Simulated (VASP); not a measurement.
**AlInSb2: single point with PBEsol**

The system is AlInSb2.

```xyz
4
Lattice="4.5062 0.0000 0.0000 0.0000 4.5062 0.0000 0.0000 0.0000 6.3488" Properties=species:S:1:pos:R:3 pbc="T T T"
Al    0.0000    0.0000    0.0000
In    2.2531    2.2531    3.1744
Sb    0.0000    2.2531    1.4816
Sb    2.2531    0.0000    4.8672
```

The cell comes from a database or a generator and needn't be the stable form of this composition.

```json
{
 "Program": "VASP 6.6.1",
 "Task": "single point",
 "Functional": "PBEsol",
 "Potentials or basis": "VASP PAW PBE potentials, release 64 (Al, In_d, Sb)",
 "Cutoff": "520 eV",
 "k mesh": "8 × 8 × 6",
 "Occupations": "gaussian, width 0.03 eV",
 "Spin": "no spin polarisation"
}
```

```yaml
Pressure: -0.6 GPa
Largest_force: 0.035 eV/Å
Band_gap_on_the_k_mesh: 0.41 eV, direct
```

Forces in eV/Å, atoms in the order of the input:
```
Al   0.000  0.000  0.000
In   0.000  0.000  0.000
Sb   0.000  0.000  0.035
Sb   0.000  0.000 -0.035
```

Stress tensor (GPa, compression positive):
```
-0.60  0.00  0.00
 0.00 -0.60  0.00
 0.00  0.00 -0.49
```

Levels at points of the mesh, in eV from the valence-band top:
| k point | band 10 | band 11 | band 12 | band 13 | band 14 | band 15 | band 16 | band 17 |
| --- | --- | --- | --- | --- | --- | --- | --- | --- |
| (0.00, 0.00, 0.00) | -2.26 | -0.17 | 0.00 | 0.00 | 0.41 | 1.27 | 1.34 | 3.00 |
| (0.50, 0.00, 0.00) | -2.85 | -2.62 | -1.30 | -0.81 | 1.89 | 2.46 | 4.33 | 4.36 |
| (0.50, 0.50, 0.00) | -2.29 | -2.17 | -2.17 | -2.06 | 0.84 | 1.22 | 1.22 | 1.79 |
| (0.00, 0.00, 0.50) | -1.68 | -1.68 | -1.16 | -1.16 | 1.37 | 1.61 | 2.61 | 2.91 |
| (0.50, 0.00, 0.50) | -1.26 | -0.98 | -0.90 | -0.71 | 0.61 | 0.92 | 3.43 | 3.62 |
| (0.50, 0.50, 0.50) | -3.01 | -2.82 | -2.69 | -2.69 | 3.69 | 3.92 | 3.92 | 4.05 |

Run time: 73 s on 1 thread of Intel(R) Xeon(R) 6975P-C (Granite Rapids) (shared host), peak memory 0.35 GiB.

Caveat: the PAW data sets were made with another functional, which shifts forces and pressure a little; spin-orbit coupling is left out, which moves the levels of the heavy elements. As with any semilocal functional, this PBEsol gap is likely too small.
